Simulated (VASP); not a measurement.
# CsAu (Pm-3m) in VASP: a series of runs

The runs below take CsAu through single point, with PBE.

Program: VASP 6.6.1. These are calculated values, not measurements. Logs are shortened: lines on timing, memory, paths and dates and some standing lists are left out, and cuts for length are marked.

### Step 1. The undisturbed crystal

The structure is cubic, space group Pm-3m (No. 221). Conventional cell: a = 4.373 Å, b = 4.373 Å, c = 4.373 Å, α = 90.00°, β = 90.00°, γ = 90.00°. Cs (site symmetry m-3m) is surrounded by 8 Au at 3.79 Å. Au (site symmetry m-3m) has 8 Cs at 3.79 Å as nearest neighbours.

### Step 2. Single point, PBE (all atoms moved at random, cell strained at random)

The input, INCAR:

```
SYSTEM = CsAu
  ALGO = Fast
  EDIFF = 1E-6
  ENCUT = 520
  GGA = PE
  ISIF = 2
  ISMEAR = 0
  LASPH = .True.
  LCHARG = .False.
  LREAL = .False.
  LWAVE = .False.
  NBANDS = 17
  NELM = 100
  PREC = Accurate
  SIGMA = 0.02
```

The input, KPOINTS:

```
k-points
0
Gamma
  6 6 6
  0 0 0
```

The input, POSCAR:

```
CsAu
1.0
    4.1984731600     -0.0666377000      0.0724285800
   -0.0666377000      4.0046490000      0.0268254000
    0.0724285800      0.0268254000      4.1940874200
Cs Au
1 1
Direct
    0.4528722405      0.4933067168      0.5343729450
    0.0471277595      0.0066932832     -0.0343729450
```

Potentials or basis: VASP PAW PBE potentials, release 64 (Cs_sv, Au).

On the command line:

```
$ cat potpaw_PBE.64/Cs_sv/POTCAR potpaw_PBE.64/Au/POTCAR > POTCAR
$ mpirun -np 1 vasp_std > vasp.out
```

OUTCAR:

```text
SYSTEM = CsAu
   EDIFF = 1E-6
   ENCUT = 520
   GGA = PE
   ISIF = 2
   ISMEAR = 0
   LASPH = .True.
   LREAL = .False.
   NELM = 100
   PREC = Accurate

 ion  position               nearest neighbor table
   1  0.453  0.493  0.534-   2 3.08   2 3.24
   2  0.047  0.007  0.966-   1 3.08   1 3.24

  LATTYP: Found a triclinic cell.
 ALAT       =     5.7087519319
 B/A-ratio  =     0.7356470598
 C/A-ratio  =     1.0224404898
 COS(alpha) =     0.0025039907
 COS(beta)  =     0.4897443823
 COS(gamma) =     0.7129274452

  Lattice vectors:

 A1 = (  -4.1318354600,  -3.9380113000,  -0.0992539800)
 A2 = (  -4.1984731600,   0.0666377000,  -0.0724285800)
 A3 = (  -0.0057908800,  -4.0314744000,  -4.2209128200)

Analysis of symmetry for initial positions (statically):
=====================================================================
 Subroutine PRICEL returns:
 Original cell was already a primitive cell.

 Routine SETGRP: Setting up the symmetry group for a
 triclinic supercell.

 Subroutine GETGRP returns: Found  1 space group operations
 (whereof  1 operations were pure point group operations)
 out of a pool of  2 trial point group operations.

The static configuration has the point symmetry C_1 .

Analysis of symmetry for dynamics (positions and initial velocities):
=====================================================================
 Subroutine PRICEL returns:
 Original cell was already a primitive cell.

 Routine SETGRP: Setting up the symmetry group for a
 triclinic supercell.

 Subroutine GETGRP returns: Found  1 space group operations
 (whereof  1 operations were pure point group operations)
 out of a pool of  2 trial point group operations.

The dynamic configuration has the point symmetry C_1 .

 Subroutine INISYM returns: Found  1 space group operations
 (whereof  1 operations are pure point group operations),
 and found     1 'primitive' translations

----------------------------------------------------------------------------------------

                                     Primitive cell

  volume of cell :      70.4740

  direct lattice vectors                    reciprocal lattice vectors
     4.198473160 -0.066637700  0.072428580     0.238316646  0.003993349 -0.004141082
    -0.066637700  4.004649000  0.026825400     0.003993349  0.249787388 -0.001666603
     0.072428580  0.026825400  4.194087420    -0.004141082 -0.001666603  0.238513064

  length of vectors
     4.199626574  4.005293223  4.194798540     0.238386071  0.249824866  0.238554832

  position of ions in fractional coordinates (direct lattice)
     0.452872240  0.493306717  0.534372945
     0.047127760  0.006693283  0.965627055

  ion indices of the primitive-cell ions
   primitive index   ion index
                 1           1
                 2           2

----------------------------------------------------------------------------------------

 KPOINTS: k-points

Automatic generation of k-mesh.
 Grid dimensions read from file:
 generate k-points for:    6    6    6

 Generating k-lattice:

  Cartesian coordinates                     Fractional coordinates (reciprocal lattice)
     0.039719441  0.000665558 -0.000690180     0.166666667 -0.000000000  0.000000000
     0.000665558  0.041631231 -0.000277767     0.000000000  0.166666667  0.000000000
    -0.000690180 -0.000277767  0.039752177    -0.000000000  0.000000000  0.166666667

  Length of vectors
     0.039731012  0.041637478  0.039759139

  Shift w.r.t. Gamma in fractional coordinates (k-lattice)
     0.000000000  0.000000000  0.000000000

 Subroutine IBZKPT returns following result:
 ===========================================

 Found    112 irreducible k-points:

 Following reciprocal coordinates:
            Coordinates               Weight
  0.000000  0.000000  0.000000      1.000000
  0.166667  0.000000 -0.000000      2.000000
  0.333333  0.000000 -0.000000      2.000000
  0.500000  0.000000 -0.000000      1.000000
  0.000000  0.166667 -0.000000      2.000000
  0.166667  0.166667  0.000000      2.000000
[... 16 lines left out ...]
  0.333333  0.000000  0.166667      2.000000
  0.500000  0.000000  0.166667      2.000000
 [... further k-points ...]
   k-points           NKPTS =    112   k-points in BZ     NKDIM =    112   number of bands    NBANDS=     17
   number of dos      NEDOS =    301   number of ions     NIONS =      2
   total plane-waves  NPLWV =  30720
   dimension x,y,z NGX =    32 NGY =   30 NGZ =   32
   dimension x,y,z NGXF=    64 NGYF=   60 NGZF=   64
   ions per type =               1   1
   NGX,Y,Z   is equivalent  to a cutoff of  12.67, 12.45, 12.68 a.u.
   NGXF,Y,Z  is equivalent  to a cutoff of  25.33, 24.90, 25.36 a.u.
 SYSTEM =  CsAu
   PREC   = accura    normal or accurate (medium, high low for compatibility)
   ISTART =      0    job   : 0-new  1-cont  2-samecut
   ICHARG =      2    charge: 1-file 2-atom 10-const
   ISPIN  =      1    spin polarized calculation?
   LNONCOLLINEAR =      F non collinear calculations
   LSORBIT =      F    spin-orbit coupling
   LASPH  =      T    aspherical Exc in radial PAW
   ENCUT  =  520.0 eV  38.22 Ry    6.18 a.u.   7.81  7.45  7.80*2*pi/ulx,y,z
   NELM   =    100;   NELMIN=  2; NELMDL= -5     # of ELM steps
   EDIFF  = 0.1E-05   stopping-criterion for ELM
   LREAL  =      F    real-space projection
   EDIFFG = 0.1E-04   stopping-criterion for IOM
   NSW    =      0    number of steps for IOM
   IBRION =     -1    ionic relax: 0-MD 1-quasi-New 2-CG
   NFREE  =      0    steps in history (QN), initial steepest desc. (CG)
   ISIF   =      2    stress and relaxation
   ISYM   =      2    0-nonsym 1-usesym 2-fastsym
   POTIM  = 0.5000    time-step for ionic-motion
   TEBEG  =    0.0;   TEEND  =   0.0 temperature during run
   PSTRESS=    0.0 pullay stress
   NELECT =      20.0000    total number of electrons
   NUPDOWN=      -1.0000    fix difference up-down
   EMIN   =  10.00;   EMAX   =-10.00  energy-range for DOS
   EFERMI =   0.00;   METHOD = LEGACY
   ISMEAR =     0;   SIGMA  =   0.02  broadening in eV -4-tet -1-fermi 0-gaus
   EFERMI_NEDOS =   21; number of points for ismear=-14 and -15
   IALGO  =     68    algorithm
   IMIX   =      4    mixing-type and parameters
     AMIX     =   0.40;   BMIX     =  1.00
     AMIX_MAG =   1.60;   BMIX_MAG =  1.00
  volume/ion in A,a.u.               =      35.24       237.79
  Fermi-wavevector in a.u.,A,eV,Ry     =   1.075826  2.033015 15.747391  1.157401
  Thomas-Fermi vector in A             =   2.211693
   LORBIT       =      0    0 simple, 1 ext, 2 COOP (PROOUT), +10 PAW based schemes
   GGA     = PE    functional components
   LHFCALC =     F    Hartree Fock is set to
   AEXX    =    0.0000 exact exchange contribution
   IVDW    =     0    specifies the selected vdW correction
   LEPSILON=     F    determine dielectric tensor
   LRPA    =     F    only Hartree local field effects (RPA)
 non-spin polarized calculation
 RMM-DIIS sequential band-by-band and
 Gauss-broadening in eV      SIGMA  =   0.02
  energy-cutoff  :      520.00
  volume of cell :       70.47
 maximum number of plane-waves:      1921
   NGX = 15   NGY = 15   NGZ = 15

 number of electron      19.9999997 magnetization

 Free energy of the ion-electron system (eV)
  ---------------------------------------------------
  ext. energy  EPLUGINS =         0.00000000
  ---------------------------------------------------
  free energy    TOTEN  =        -4.38864401 eV

  energy without entropy =       -4.38864401  energy(sigma->0) =       -4.38864401

 E-fermi :   2.5356     XC(G=0):  -8.9712

 val. band max:        2.3937444492   @ k =   0.5000   0.5000   0.5000
 cond. band min:       3.6135123886   @ k =  -0.0000  -0.0000   0.5000
 fundamental gap:      1.2197679394
 Fermi energy:         2.5356339900

 k-point     1 :       0.0000    0.0000    0.0000
  band No.  band energies     occupation
      1     -18.8515      2.00000
      2      -5.5162      2.00000
      3      -5.3792      2.00000
      4      -5.2859      2.00000
      5      -0.5344      2.00000
      6      -0.2771      2.00000
[... 9 lines left out ...]
     16      10.9142      0.00000
     17      11.1082      0.00000

 k-point     2 :       0.1667    0.0000   -0.0000
  band No.  band energies     occupation
      1     -18.8350      2.00000
      2      -5.7458      2.00000
      3      -5.4137      2.00000
      4      -5.2782      2.00000
      5      -0.2613      2.00000
      6      -0.1527      2.00000
[... 9 lines left out ...]
     16      11.2062      0.00000
     17      11.9283      0.00000

 k-point     3 :       0.3333    0.0000   -0.0000
  band No.  band energies     occupation
      1     -18.8015      2.00000
      2      -6.2124      2.00000
      3      -5.3968      2.00000
      4      -5.2579      2.00000
      5      -0.2202      2.00000
      6       0.1460      2.00000
[... 9 lines left out ...]
     16      11.2013      0.00000
     17      12.4290      0.00000

 k-point     4 :       0.5000    0.0000   -0.0000
  band No.  band energies     occupation
      1     -18.7845      2.00000
      2      -6.4202      2.00000
      3      -5.3853      2.00000
      4      -5.2473      2.00000
      5      -0.1979      2.00000
      6       0.2422      2.00000
[... 9 lines left out ...]
     16      11.9532      0.00000
     17      12.1580      0.00000

 k-point     5 :       0.0000    0.1667   -0.0000
  band No.  band energies     occupation
      1     -18.8250      2.00000
      2      -5.6925      2.00000
      3      -5.4721      2.00000
      4      -5.3477      2.00000
      5      -0.1797      2.00000
      6      -0.1234      2.00000
[... 9 lines left out ...]
     16      10.8069      0.00000
     17      11.6281      0.00000

 k-point     6 :       0.1667    0.1667    0.0000
  band No.  band energies     occupation
      1     -18.8085      2.00000
      2      -5.7845      2.00000
      3      -5.5743      2.00000
      4      -5.3821      2.00000
      5      -0.1455      2.00000
      6      -0.0180      2.00000
[... 9 lines left out ...]
     16      10.5558      0.00000
     17      11.0270      0.00000

 k-point     7 :       0.3333    0.1667   -0.0000
  band No.  band energies     occupation
      1     -18.7762      2.00000
      2      -6.1570      2.00000
      3      -5.5808      2.00000
      4      -5.3552      2.00000
      5      -0.1248      2.00000
      6       0.1260      2.00000
[... 9 lines left out ...]
     16      10.5936      0.00000
     17      11.8330      0.00000

 k-point     8 :       0.5000    0.1667   -0.0000
  band No.  band energies     occupation
      1     -18.7604      2.00000
      2      -6.3364      2.00000
      3      -5.5540      2.00000
      4      -5.3369      2.00000
      5      -0.1226      2.00000
      6       0.1673      2.00000
[... 9 lines left out ...]
     16      11.8753      0.00000
     17      12.4587      0.00000
[... 203 lines left out ...]
      1     -18.7008      2.00000
      2      -6.3867      2.00000
      3      -5.8890      2.00000
      4      -5.2530      2.00000
      5      -0.1801      2.00000
      6      -0.0125      2.00000
[... 9 lines left out ...]
     16      11.1832      0.00000
     17      11.5935      0.00000

 k-point    20 :       0.5000    0.5000   -0.0000
  band No.  band energies     occupation
      1     -18.6864      2.00000
      2      -6.3149      2.00000
      3      -6.0515      2.00000
      4      -5.2272      2.00000
      5      -0.2571      2.00000
      6      -0.0621      2.00000
[... 9 lines left out ...]
     16      10.4652      0.00000
     17      11.5646      0.00000

 k-point    21 :      -0.0000   -0.0000    0.1667
  band No.  band energies     occupation
      1     -18.8346      2.00000
      2      -5.7467      2.00000
      3      -5.4204      2.00000
      4      -5.2766      2.00000
      5      -0.2345      2.00000
      6      -0.1484      2.00000
[... 9 lines left out ...]
     16      11.1017      0.00000
     17      11.8900      0.00000

 k-point    22 :       0.1667   -0.0000    0.1667
  band No.  band energies     occupation
      1     -18.8191      2.00000
      2      -5.7289      2.00000
      3      -5.6385      2.00000
      4      -5.2643      2.00000
      5      -0.2004      2.00000
      6      -0.0419      2.00000
[... 9 lines left out ...]
     16      10.7864      0.00000
     17      11.5133      0.00000

 k-point    23 :       0.3333    0.0000    0.1667
  band No.  band energies     occupation
      1     -18.7866      2.00000
      2      -6.1404      2.00000
      3      -5.6111      2.00000
      4      -5.2378      2.00000
      5      -0.1808      2.00000
      6       0.1268      2.00000
[... 9 lines left out ...]
     16      10.7313      0.00000
     17      12.0716      0.00000

 k-point    24 :       0.5000    0.0000    0.1667
  band No.  band energies     occupation
      1     -18.7697      2.00000
      2      -6.3519      2.00000
      3      -5.5865      2.00000
      4      -5.2273      2.00000
      5      -0.1685      2.00000
      6       0.1845      2.00000
[... 9 lines left out ...]
     16      11.8751      0.00000
     17      12.3865      0.00000

 [... further k-points ...]

------------------------ aborting loop because EDIFF is reached ----------------------------------------

  FORCE on cell =-STRESS in cart. coord.  units (eV):
  Direction    XX          YY          ZZ          XY          YZ          ZX
  --------------------------------------------------------------------------------------
  -------------------------------------------------------------------------------------
  Total        1.5609569      2.2678606      1.7769879      0.3785317     -0.3057435     -0.8266405
  in kB       35.4872667     51.5582292     40.3985792      8.6056537     -6.9508649    -18.7930949
  external PRESSURE =      42.4813584 kB  Pullay stress =       0.0000000 kB

 VOLUME and BASIS-vectors are now :
 -----------------------------------------------------------------------------
  energy-cutoff  :      520.00
  volume of cell :       70.47
      direct lattice vectors                 reciprocal lattice vectors
     4.198473160 -0.066637700  0.072428580     0.238316646  0.003993349 -0.004141082
    -0.066637700  4.004649000  0.026825400     0.003993349  0.249787388 -0.001666603
     0.072428580  0.026825400  4.194087420    -0.004141082 -0.001666603  0.238513064

 POSITION                                       TOTAL-FORCE (eV/Angst)
 -----------------------------------------------------------------------------------
      1.90720      1.95968      2.28724         0.729888      0.228747     -0.633449
      0.26736      0.04957      4.05352        -0.729888     -0.228747      0.633449
 -----------------------------------------------------------------------------------
    total drift:                               -0.000822     -0.000048      0.000837

  FREE ENERGIE OF THE ION-ELECTRON SYSTEM (eV)
  ---------------------------------------------------
  free  energy   TOTEN  =        -4.3886440132 eV

  energy  without entropy=       -4.3886440132  energy(sigma->0) =       -4.38864401
```

Wall time 48 s (1 thread of Intel Xeon Platinum 8488C (Sapphire Rapids), shared host); peak memory 0.27 GiB.

Results:

| Item | Value |
| --- | --- |
| Free energy | -4.3886 eV |
| Pressure | 4.2 GPa |
| Largest force | 0.993 eV/Å |
| Band gap on the k mesh | 1.22 eV, indirect (least direct gap 1.52 eV) |

Forces in eV/Å, atoms in the order of the input:
```
Cs   0.730  0.229 -0.633
Au  -0.730 -0.229  0.633
```

Stress tensor (GPa, compression positive):
```
 3.55  0.86 -1.88
 0.86  5.16 -0.70
-1.88 -0.70  4.04
```

Caveat: spin-orbit coupling is left out, which moves the levels of the heavy elements. A k mesh can miss the band edges.

### Step 3. Single point, PBE (strained and moved within a subgroup)

Edit INCAR of step 2 so:

```diff
@@ -1,3 +1,3 @@
 SYSTEM = CsAu
-  ALGO = Fast
+  ALGO = Normal
   EDIFF = 1E-6
```

KPOINTS is that of step 2.

The input, POSCAR:

```
CsAu
1.0
    4.1826334000      0.0000000000      0.0000000000
    0.0000000000      3.9271534000      0.0000000000
    0.0000000000      0.0000000000      4.1826334000
Cs Au
1 1
Direct
    0.5000000000      0.5000000000      0.5000000000
    0.0000000000      0.0000000000      0.0000000000
```

Potentials or basis: VASP PAW PBE potentials, release 64 (Cs_sv, Au).

On the command line:

```
$ cat potpaw_PBE.64/Cs_sv/POTCAR potpaw_PBE.64/Au/POTCAR > POTCAR
$ mpirun -np 1 vasp_std > vasp.out
```

Wall time 15 s (1 thread of Intel Xeon Platinum 8488C (Sapphire Rapids), shared host); peak memory 0.2 GiB.

The run converged. Its results:

| Quantity | Value |
| --- | --- |
| Free energy | -4.5773 eV |
| Pressure | 3.3 GPa |
| Band gap on the k mesh | 0.69 eV, indirect (least direct gap 1.10 eV) |

Stress tensor (GPa, compression positive):
```
3.08 0.00 0.00
0.00 3.81 0.00
0.00 0.00 3.08
```

Levels at points of the mesh, in eV from the valence-band top:
```csv
k point,band 8,band 9,band 10,band 11,band 12,band 13
"(0.00, 0.00, 0.00)",-2.54,-2.43,-2.43,3.84,3.90,6.61
"(0.50, 0.00, 0.00)",-2.39,-2.37,-1.00,0.69,3.68,4.05
"(0.00, 0.50, 0.00)",-2.43,-2.38,-0.71,0.76,3.88,4.08
"(0.50, 0.50, 0.00)",-2.72,-2.18,-1.26,3.53,3.80,4.63
"(0.50, 0.00, 0.50)",-2.60,-2.26,-1.62,3.65,3.65,4.27
"(0.50, 0.50, 0.50)",-2.24,-2.13,0.00,1.10,1.10,1.24
```

Caveat: spin-orbit coupling is left out, which moves the levels of the heavy elements.
